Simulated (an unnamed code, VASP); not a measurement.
# Sb2Au: VASP beside the unnamed code

Aim: how closely do two programs agree when they are given the same cell, functional and k mesh? The cell is taken from a series of runs on this material, whose earlier steps may have relaxed, scaled, displaced or heated it; both programs get it as it stands.

Program: the unnamed code. Level of theory: plane waves, with VASP 6.6.1 beside it; PBE. Results are calculated unless marked as measured.

## 1. Set-up

It takes space group Fm-3m (No. 225, cubic). The conventional cell has a = 6.884 Å, b = 6.884 Å, c = 6.884 Å, α = 90.00°, β = 90.00°, γ = 90.00°. Sb has 4 Au at 2.98 Å nearest. Nearest to Au lie 8 Sb at 2.98 Å. Farther neighbours are not listed.

Structure file:

```cif
data_structure
_symmetry_space_group_name_H-M 'P 1'
_symmetry_Int_Tables_number 1
_cell_length_a 4.8679
_cell_length_b 4.8679
_cell_length_c 4.8679
_cell_angle_alpha 60.000
_cell_angle_beta 60.000
_cell_angle_gamma 60.000
_cell_volume 81.57
loop_
_atom_site_label
_atom_site_type_symbol
_atom_site_fract_x
_atom_site_fract_y
_atom_site_fract_z
_atom_site_occupancy
Sb1 Sb 0.25000 0.25000 0.25000 1
Sb2 Sb 0.75000 0.75000 0.75000 1
Au3 Au 0.00000 0.00000 0.00000 1
```

## 2. VASP: relaxation of cell and atoms, PBE

The relaxed volume is the usual yardstick between codes: in a stiff, nearly cubic crystal its relative difference is about their pressure difference at one cell divided by the bulk modulus.

Lines of VASP's logs that name or quote its potential files are left out.

Input file INCAR:

```
PREC = Accurate
ENCUT = 600
EDIFF = 1E-7
ISMEAR = 0
SIGMA = 0.1
LREAL = F
LASPH = T
NELM = 60
ALGO = Normal
ISIF = 3
LWAVE = F
LCHARG = F
GGA = PE
IBRION = 2
NSW = 100
EDIFFG = -0.005
```

Input file POSCAR:

```
Sb2Au
1.0
    0.0000000000      3.4421240447      3.4421240447
    3.4421240447      0.0000000000      3.4421240447
    3.4421240447      3.4421240447      0.0000000000
Sb Au
2 1
Direct
    0.2500000000      0.2500000000      0.2500000000
    0.7500000000      0.7500000000      0.7500000000
    0.0000000000      0.0000000000      0.0000000000
```

Input file KPOINTS:

```
regular mesh
0
Gamma
  10 10 10
```

Potentials, in the order of the species: Sb and Au (PBE family, release 64).

The run is started by

```console
mpirun -np 1 vasp_std > vasp.out
```

Numbers of over 12 decimals in the logs are rounded to 6 here.

The log of the run:

```text
[banner, memory and clock lines left out]
POSCAR found type information on POSCAR SbAu
 POSCAR found :  2 types and       3 ions
 LDA part: xc-table for (Slater+PW92), standard interpolation
 POSCAR, INCAR and KPOINTS ok, starting setup
 FFT: planning ... GRIDC
 FFT: planning ... GRID_SOFT
 FFT: planning ... GRID
 WAVECAR not read
 entering main loop
N       E                     dE             d eps       ncg     rms          rms(c)
DAV:   1     0.126530237439E+03    0.12653E+03   -0.88304E+03  1316   0.137E+03
DAV:   2    -0.585978921973E+01   -0.13239E+03   -0.12853E+03  1588   0.235E+02
DAV:   3    -0.118328263633E+02   -0.59730E+01   -0.58816E+01  1732   0.540E+01
DAV:   4    -0.118998377231E+02   -0.67011E-01   -0.66771E-01  1390   0.620E+00
DAV:   5    -0.119008318588E+02   -0.99414E-03   -0.99391E-03  1602   0.808E-01    0.671E+00
DAV:   6    -0.114004426708E+02    0.50039E+00   -0.38331E+00  1394   0.202E+01    0.587E+00
DAV:   7    -0.113506860145E+02    0.49757E-01   -0.25785E-01  1352   0.566E+00    0.318E+00
DAV:   8    -0.113405010251E+02    0.10185E-01   -0.67260E-02  1394   0.195E+00    0.375E-01
DAV:   9    -0.113374020108E+02    0.30990E-02   -0.15177E-02  1370   0.140E+00    0.172E-01
DAV:  10    -0.113375079233E+02   -0.10591E-03   -0.10189E-03  1316   0.217E-01    0.451E-02
DAV:  11    -0.113375174311E+02   -0.95078E-05   -0.16127E-04  1502   0.123E-01    0.212E-02
DAV:  12    -0.113375164399E+02    0.99118E-06   -0.19221E-05  1364   0.398E-02    0.741E-03
DAV:  13    -0.113375166874E+02   -0.24747E-06   -0.46301E-06  1466   0.184E-02    0.325E-03
DAV:  14    -0.113375168437E+02   -0.15632E-06   -0.36480E-07  1212   0.406E-03    0.205E-03
DAV:  15    -0.113375168226E+02    0.21069E-07   -0.47903E-08   658   0.239E-03
   1 F= -.11337517E+02 E0= -.11332178E+02  d E =-.113375E+02
       N       E                     dE             d eps       ncg     rms          rms(c)
DAV:   1    -0.113454992373E+02   -0.79824E-02   -0.12885E-01  1376   0.362E+00    0.618E-01
DAV:   2    -0.113381293044E+02    0.73699E-02   -0.34855E-02  1364   0.217E+00    0.282E-01
DAV:   3    -0.113377871419E+02    0.34216E-03   -0.14736E-03  1340   0.372E-01    0.160E-01
DAV:   4    -0.113376563069E+02    0.13084E-03   -0.91455E-04  1364   0.185E-01    0.237E-02
DAV:   5    -0.113376310823E+02    0.25225E-04   -0.12030E-04  1340   0.121E-01    0.290E-02
DAV:   6    -0.113376342447E+02   -0.31624E-05   -0.10497E-05  1334   0.328E-02    0.124E-02
DAV:   7    -0.113376320073E+02    0.22374E-05   -0.79446E-06  1406   0.290E-02    0.193E-03
DAV:   8    -0.113376320484E+02   -0.41160E-07   -0.56075E-07  1316   0.644E-03
   2 F= -.11337632E+02 E0= -.11332316E+02  d E =-.115226E-03
       N       E                     dE             d eps       ncg     rms          rms(c)
DAV:   1    -0.113391714543E+02   -0.15394E-02   -0.22912E-02  1376   0.153E+00    0.264E-01
DAV:   2    -0.113378660237E+02    0.13054E-02   -0.59232E-03  1364   0.903E-01    0.119E-01
DAV:   3    -0.113378073639E+02    0.58660E-04   -0.24648E-04  1340   0.148E-01    0.702E-02
DAV:   4    -0.113377784617E+02    0.28902E-04   -0.15767E-04  1364   0.750E-02    0.964E-03
DAV:   5    -0.113377739954E+02    0.44663E-05   -0.20358E-05  1346   0.495E-02    0.125E-02
DAV:   6    -0.113377739189E+02    0.76496E-07   -0.19212E-06  1328   0.141E-02    0.469E-03
DAV:   7    -0.113377738094E+02    0.10954E-06   -0.13015E-06  1406   0.118E-02    0.827E-04
DAV:   8    -0.113377738080E+02    0.13222E-08   -0.90056E-08   658   0.287E-03
   3 F= -.11337774E+02 E0= -.11332447E+02  d E =-.256985E-03
[... lines that VASP prints between these steps are left out, but for these:]
 reached required accuracy - stopping structural energy minimisation
```

Parts of OUTCAR (step 2):

```text
 ion  position               nearest neighbor table
   1  0.250  0.250  0.250-   3 2.98   3 2.98   3 2.98   3 2.98   2 3.44   2 3.44   2 3.44   2 3.44
                             2 3.44   2 3.44
   2  0.750  0.750  0.750-   3 2.98   3 2.98   3 2.98   3 2.98   1 3.44   1 3.44   1 3.44   1 3.44
                             1 3.44   1 3.44
   3  0.000  0.000  0.000-   2 2.98   2 2.98   2 2.98   1 2.98   2 2.98   1 2.98   1 2.98   1 2.98

----------------------------------------------------------------------------------------

  volume of cell :      81.5661

  direct lattice vectors                    reciprocal lattice vectors
     0.000000000  3.442124045  3.442124045    -0.145259146  0.145259146  0.145259146
     3.442124045  0.000000000  3.442124045     0.145259146 -0.145259146  0.145259146
     3.442124045  3.442124045  0.000000000     0.145259146  0.145259146 -0.145259146

 Following reciprocal coordinates:
            Coordinates               Weight
  0.000000  0.000000  0.000000      1.000000
  0.100000  0.000000  0.000000      8.000000
  0.200000  0.000000  0.000000      8.000000
  0.300000  0.000000  0.000000      8.000000
  0.400000  0.000000  0.000000      8.000000
  0.500000  0.000000  0.000000      4.000000
  0.100000  0.100000  0.000000      6.000000
  0.200000  0.100000  0.000000     24.000000
  0.300000  0.100000  0.000000     24.000000
  0.400000  0.100000  0.000000     24.000000
  0.500000  0.100000  0.000000     24.000000
 -0.400000  0.100000  0.000000     24.000000
 -0.300000  0.100000  0.000000     24.000000
 -0.200000  0.100000  0.000000     24.000000
 -0.100000  0.100000  0.000000     12.000000
  0.200000  0.200000  0.000000      6.000000
  0.300000  0.200000  0.000000     24.000000
  0.400000  0.200000  0.000000     24.000000
  0.500000  0.200000  0.000000     24.000000
 -0.400000  0.200000  0.000000     24.000000
 -0.300000  0.200000  0.000000     24.000000
 -0.200000  0.200000  0.000000     12.000000
[...]
3       1.8316      2.00000
      4       1.8760      2.00000
      5       2.2720      2.00000
      6       2.6271      2.00000
      7       2.6608      2.00000
      8       4.1465      2.00000
      9       5.1734      2.00000
     10       5.7854      2.00000
     11       6.5288      2.00000
     12       8.0048      0.00000
     13       8.1181      0.00000
     14      11.1366      0.00000

 k-point    12 :      -0.4000    0.1000    0.0000
  band No.  band energies     occupation
      1      -3.1567      2.00000
      2      -2.1748      2.00000
      3       1.8055      2.00000
      4       1.8851      2.00000
      5       2.3484      2.00000
      6       2.5987      2.00000
      7       2.6746      2.00000
      8       4.0441      2.00000
      9       5.4295      2.00000
     10       6.0864      2.00000
     11       6.1171      2.00000
     12       7.8122      0.00000
     13       8.3589      0.00000
     14      11.0652      0.00000

 k-point    13 :      -0.3000    0.1000    0.0000
  band No.  band energies     occupation
      1      -3.7039      2.00000
      2      -1.5659      2.00000
      3       1.7445      2.00000
      4       1.8311      2.00000
      5       2.5389      2.00000
      6       2.6577      2.00000
      7       2.7812      2.00000
      8       3.9548      2.00000
      9       5.8796      2.00000
     10       5.9452      2.00000
     11       6.4793      2.00000
     12       7.6699      0.00085
     13       8.6526      0.00000
     14      10.3209      0.00000

 k-point    14 :      -0.2000    0.1000    0.0000
  band No.  band energies     occupation
      1      -4.1631      2.00000
      2      -0.9509      2.00000
      3       1.6581      2.00000
      4       1.7208      2.00000
      5       2.5401      2.00000
      6       2.6376      2.00000
      7       2.9106      2.00000
      8       4.3421      2.00000
      9       5.9439      2.00000
     10       6.6276      2.00000
     11       6.8937      2.00000
     12       7.5341      0.15658
     13       8.8949      0.00000
     14       9.7655      0.00000

 [... further k-points ...]

------------------------ aborting loop because EDIFF is reached ----------------------------------------

  FORCE on cell =-STRESS in cart. coord.  units (eV):
  Direction    XX          YY          ZZ          XY          YZ          ZX
  --------------------------------------------------------------------------------------
  augment    31.99894    31.99894    31.99894     0.00001     0.00001     0.00001
  -------------------------------------------------------------------------------------
  Total        0.0019863      0.0019863      0.0019863     -0.0000000      0.0000000     -0.0000000
  in kB        0.0391635      0.0391635      0.0391635     -0.0000000      0.0000000     -0.0000000
  external PRESSURE =       0.0391635 kB  Pullay stress =       0.0000000 kB

 VOLUME and BASIS-vectors are now :
 -----------------------------------------------------------------------------
  energy-cutoff  :      600.00
  volume of cell :       81.26
      direct lattice vectors                 reciprocal lattice vectors
     0.000000000  3.437784715  3.437784715    -0.145442499  0.145442499  0.145442499
     3.437784715 -0.000000000  3.437784715     0.145442499 -0.145442499  0.145442499
     3.437784715  3.437784715 -0.000000000     0.145442499  0.145442499 -0.145442499

 POSITION                                       TOTAL-FORCE (eV/Angst)
 -----------------------------------------------------------------------------------
      1.71889      1.71889      1.71889         0.000000     -0.000000     -0.000000
      5.15668      5.15668      5.15668        -0.000000      0.000000      0.000000
      0.00000      0.00000      0.00000        -0.000000     -0.000000      0.000000
 -----------------------------------------------------------------------------------
    total drift:                               -0.000000      0.000000      0.000000

  FREE ENERGIE OF THE ION-ELECTRON SYSTEM (eV)
  ---------------------------------------------------
  free  energy   TOTEN  =       -11.3377738080 eV

  energy  without entropy=      -11.3271211109  energy(sigma->0) =      -11.33244746

 reached required accuracy - stopping structural energy minimisation

[... 10 further parts left out ...]
```

CONTCAR:

```
Sb2Au
   1.00000000000000
     0.0000000000000000    3.4377847148029086    3.4377847148029090
     3.4377847148029090   -0.0000000000000000    3.4377847148029090
     3.4377847148029090    3.4377847148029086   -0.0000000000000000
  Sb              Au
     2     1
Direct
     0.2500000000000000    0.2500000000000000    0.2500000000000000
     0.7500000000000000    0.7500000000000000    0.7500000000000000
     0.0000000000000000    0.0000000000000000    0.0000000000000000
```

## 3. The unnamed code: relaxation of cell and atoms, PBE

The unnamed code runs on its default PAW (the set named soft_2) files.

The same cell, functional, mesh and smearing now go to the unnamed code, which takes its cutoff from its data sets.

Input file input.yaml:

```yaml
crystal:
  lattice:
    - [0.0, 3.4421240447, 3.4421240447]
    - [3.4421240447, 0.0, 3.4421240447]
    - [3.4421240447, 3.4421240447, 0.0]
  atoms:
    - { symbol: Sb, position: [0.25, 0.25, 0.25] }
    - { symbol: Sb, position: [0.75, 0.75, 0.75] }
    - { symbol: Au, position: [0.0, 0.0, 0.0] }
kpoints:
  mp_grid: { grid: [10, 10, 10] }
hamiltonian:
  xc: pbe
scf:
  occupations: { method: gaussian, width: 0.1 }
output:
  forces: true
  stress: true
  eigenvalues: true
relax:
  adjacent_minimum: "off"
  f_tol: 0.005
  max_steps: 80
  cell: { stress_tol: 0.05 }
```

The run is started by

```console
dft run input.yaml --threads 2 --pin off --max-ram 5120MiB --backend cpu --events-out ev --progress --plain --runs-dir out
```

The log of the run:

```text
Engine: dft, aarch64-unknown-linux-gnu
Pseudopotentials: kind: paw
Pseudopotential: Sb, paw, valence charge 15, recommended cutoff 420 eV (normal), Sb.paw
Pseudopotential: Au, paw, valence charge 19, recommended cutoff 420 eV (normal), Au.paw
Functional definition: PBE
  parameter kappa = 0.804
  parameter beta = 0.066725
  exchange = pbe_x(kappa = kappa, mu = beta*pi^2/3)
  correlation = pbe_c(beta = beta)
Crystal: 3 atoms, lattice volume = 81.566 Å³
Basis set: ecut = 420 eV, 1639 PW (Γ), exchange–correlation on 72×72×72 points (8 copies of the dense FFT grid, shifted against one another)
Bands: 30, of which v1, the nominal top of the filled ones, is band 25 counted from 1 (24 counted from 0)
Symmetry: 48 space group operations
Space group: Fm-3m (ITA 225), of the structure as read, at distance tolerance 4.3e-5 Å
k-points: 47 of 1000
Non-local potential: Sb, projectors of the file, l = 0: 2, l = 1: 2, l = 2: 2, l = 3: 2
Non-local potential: Au, projectors of the file, l = 0: 3, l = 1: 2, l = 2: 2, l = 3: 1
PAW form: soft (Blöchl's): semilocal exchange-correlation on the pseudo side does not see the compensation charge
PAW one-centre angular grid: Sb, 590 points (default); XC on 64 Gauss nodes
PAW one-centre angular grid: Au, 590 points (default); XC on 64 Gauss nodes
Initial density: superposition of atomic densities (neutral atoms: chi_scale 0, normalization atom), corrected by the library's trained network
Initial wavefunctions: pseudopotential atomic-orbital guess
Functional: x = pbe(κ = 0.804, μ = 0.219515), c = pbe(β = 0.066725)
SCF iter   1: F=—  HF=-26118.127589 eV  |F-HF|=—  |Δ(HF+E_count)|=         —  Δρ=2.64e-3  dr2=8.19e-3  ethr=1.77e-3  ⟨swp⟩=6.5  Hψ=5955  notcnv=0
preconditioner: auto → LDOS  [metal: Δε(μ)=0.022 eV  Ē_g=8.359 eV  σ=0.100 eV  W_gap=0.12  n_scr=14 (ndim 8)  ℏωp=18.8 eV  f_vac=0.050  D(μ)=2.11/eV (n_scr^D=14)  β→1.0]
SCF iter   2: F=—  HF=-26118.126880 eV  |F-HF|=—  |Δ(HF+E_count)|=   7.09e-4  Δρ=9.61e-4  dr2=4.58e-4  ethr=1.67e-5  ⟨swp⟩=2.2  Hψ=2514  notcnv=0
SCF iter   3: F=—  HF=-26118.126885 eV  |F-HF|=—  |Δ(HF+E_count)|=   5.10e-6  Δρ=3.97e-4  dr2=1.34e-4  ethr=9.35e-7  ⟨swp⟩=2.0  Hψ=2508  notcnv=0
SCF iter   4: F=—  HF=-26118.126861 eV  |F-HF|=—  |Δ(HF+E_count)|=   2.41e-5  Δρ=1.46e-4  dr2=2.30e-5  ethr=2.74e-7  ⟨swp⟩=2.3  Hψ=1880  notcnv=0
SCF iter   5: F=—  HF=-26118.126853 eV  |F-HF|=—  |Δ(HF+E_count)|=   7.62e-6  Δρ=3.39e-5  dr2=1.06e-6  ethr=4.69e-8  ⟨swp⟩=3.0  Hψ=2491  notcnv=0
SCF iter   6: F=-26118.126853 eV  HF=-26118.126853 eV  |F-HF|=8.90e-9  |Δ(HF+E_count)|=   1.55e-7  Δρ=3.58e-6  dr2=1.60e-8  ethr=2.04e-10  ⟨swp⟩=7.3  Hψ=7324  notcnv=0
SCF 1 converged in 6 iterations: F = -26118.126853 eV  dr2 = 1.60e-8
  greatest PAW one-centre occupation: 1.000 electrons in one spin orbital (limit 2), on the Au atom at site 2 (counted from 0), in its partial waves of l = 0
relax step   1: F+E_penalty+E_count = -26118.12685322 eV  Δ(F+E_penalty+E_count) = +0.000e0 eV  max|allowed force component| = 4.337e-18 eV/Å  Δτ_max = 0.0000 Å  P = -0.093 GPa  Ω = 81.566 Å³  (6 SCF iters, dr2 threshold 1.00e-7 eV, accepted)
[...]
relax step   2: F+E_penalty+E_count = -26118.12690561 eV  Δ(F+E_penalty+E_count) = -5.240e-5 eV  max|allowed force component| = 5.551e-17 eV/Å  Δτ_max = 0.0000 Å  P = +0.081 GPa  Ω = 81.367 Å³  energy of the carried Pulay correction = +4.532e-5 eV  (4 SCF iters, dr2 threshold 2.14e-8 eV, accepted)
[...]
relax step   3: F+E_penalty+E_count = -26118.12690798 eV  Δ(F+E_penalty+E_count) = -2.362e-6 eV  max|allowed force component| = 1.889e-17 eV/Å  Δτ_max = 0.0000 Å  P = -0.000 GPa  Ω = 81.460 Å³  energy of the carried Pulay correction = +2.413e-5 eV  (4 SCF iters, dr2 threshold 1.65e-8 eV, accepted)
[...]
relax step   4: F+E_penalty+E_count = -26118.12689184 eV  Δ(F+E_penalty+E_count) = +1.614e-5 eV  max|allowed force component| = 3.084e-17 eV/Å  Δτ_max = 0.0000 Å  P = -0.000 GPa  Ω = 81.460 Å³  stress off target by 5.69e-5 GPa  SCF on the basis re-selected at this cell (its energy is not comparable with the rows above)  (4 SCF iters)
basis re-selected at this cell: Δ(F+E_penalty+E_count) = +1.614e-5 eV, ΔP = +0.000 GPa vs the last step (what re-selecting the basis moved, of the pressure what is left beyond the Pulay correction that the steps carried, after the strain that the cell walked since its last selection, with what the two solves' SCF thresholds leave and, on support functions, any second-order correction that the steps lacked; it is no m [...]
SCF converged after 4 iterations
Free energy (F): -26118.126892 eV
Harris-Foulkes:  -26118.126892 eV  (|F-HF|=1.09e-11)
Internal energy: -26118.116276 eV  (E = F + TS)
E sigma→0 (E₀):  -26118.121584 eV
Entropy (-TS):   -0.010616 eV (-3.539 meV/atom)
Fermi energy:    11.824040 eV
--- Per-component energies (eV) ---
  E_band       = -677.622476
  E_kinetic    = 1015.982859
  E_local      = -5744.325517  (includes V_loc(G=0)·N_el)
  E_nonlocal   = 795.239324
  E_hartree    = 2534.000361
  E_xc         = -504.701474
  E_vxc        = -467.296640  (∫ρ·V_xc dr)
  E_paw        = -18854.247860  (= ΣΔE_a)
  E_vpaw       = -1345.224613  (= ΣTr[D̂ρ^β])
  E_aug_tail   = 0.001424  (compensation charges beyond the density's cutoff)
  E_ewald      = -5360.065393
  E_smearing   = -0.010616  (= −TS)
  E_closure    = 0.000000  (closes the sum)
  Σ components = -26118.126892   (vs F -26118.126892, Δ=0.00e0)
--- Forces (eV/Å), atoms counted from 1 ---
  atom   1  Sb     0.00000000     0.00000000    -0.00000000
  atom   2  Sb     0.00000000    -0.00000000     0.00000000
  atom   3  Au    -0.00000000     0.00000000    -0.00000000
  max |Σ_I F_I| component: 4.63e-17 eV/Å
--- Stress (GPa, compression-positive) ---
       -0.000057       0.000000      -0.000000
       -0.000000      -0.000057      -0.000000
       -0.000000      -0.000000      -0.000057
  P = ⅓ Tr σ = -0.0001 GPa (-0.001 kbar)
--- Band table (eV; the first three rows and the last of 47) ---
  k-point 0: bands = [... 21 lower, 11.5693, 11.5693, 11.5693, 12.4752, 12.4752, 12.4752, 12.9823, 14.6713, ... 1 higher]
  k-point 1: bands = [... 21 lower, 10.6793, 11.3368, 11.3368, 12.0211, 12.4774, 12.4774, 13.8783, 14.8902, ... 1 higher]
  k-point 2: bands = [... 21 lower, 9.4290, 10.8589, 10.8589, 11.6500, 12.3818, 12.3818, 14.2403, 15.5099, ... 1 higher]
  k-point 46: bands = [... 21 lower, 7.1609, 8.2185, 10.3951, 12.0875, 13.6533, 14.8192, 15.7141, 16.1608, ... 1 higher]
--- Relaxed structure (3 steps of the walk, 3 accepted, 1 SCFs on fresh bases) ---
  F+E_penalty+E_count = -26118.12689184 eV   max|allowed force component| = 3.084e-17 eV/Å   (the final SCF, on the basis selected at the relaxed cell)
  cell:  # Å, volume = 81.4602 Å³
    - [0, 3.440634, 3.440634]
    - [3.440634, 0, 3.440634]
    - [3.440634, 3.440634, 0]
  atoms:
    - { symbol: Sb, position: [0.250000, 0.250000, 0.250000] }
    - { symbol: Sb, position: [0.75, 0.75, 0.75] }
    - { symbol: Au, position: [0, 0, 0] }
```

It took 11 s on 2 threads of Arm Neoverse V2, shared host; peak memory 0.43 GiB.

The column dr2 measures how far the density is from self-consistency, as an energy; F and HF (Harris–Foulkes) agree once it is small.

## 4. Differences

Known differences besides the potentials themselves: the data sets hold 49 valence electrons in the unnamed code (on its default PAW (the set named soft_2) files) and 21 in VASP; the cutoff is 420 eV in the unnamed code and 600 eV in VASP; the unnamed code adds a Pulay correction to the stress that steers its cell, VASP none. Total energies have different zeros and are not compared.

The two programs side by side:

```csv
quantity,unnamed code,VASP,difference
volume (Å³),81.46,81.26,+0.25 %
"edge a after relaxation, in the typed setting (Å)",4.866,4.862,+0.08 %
```

## 5. Summary of results

```yaml
difference_in_volume_relaxation_of_cell_and_atoms_pbe: 0.25 %
```

In words: The difference in volume is 0.25 % (relaxation of cell and atoms, PBE), within the 1.2 % picked in this series as the mark of a large difference, as far as the stopping tolerances let one tell. The data sets hold unlike numbers of valence electrons (49 in the unnamed code and 21 in VASP), so part of the differences may come from the potentials. Such differences can come from data sets, numerical settings and the points named under the comparisons, not from the functional's error against experiment.

[Lines on the potential files, build, host, timing and source positions are cut from VASP's logs without a mark.]

[Logs are printed without paths, hosts, clocks, repeated set-up lines and the standing remarks that a program may print on its own settings, such as how far it seeks lower states.]

[Hosts, paths, dates, database ids (printed as entryN), source tags and the programs' standing remarks are cut or masked in the printed files.]

[VASP runs that did not converge can be left out without a line of their own.]
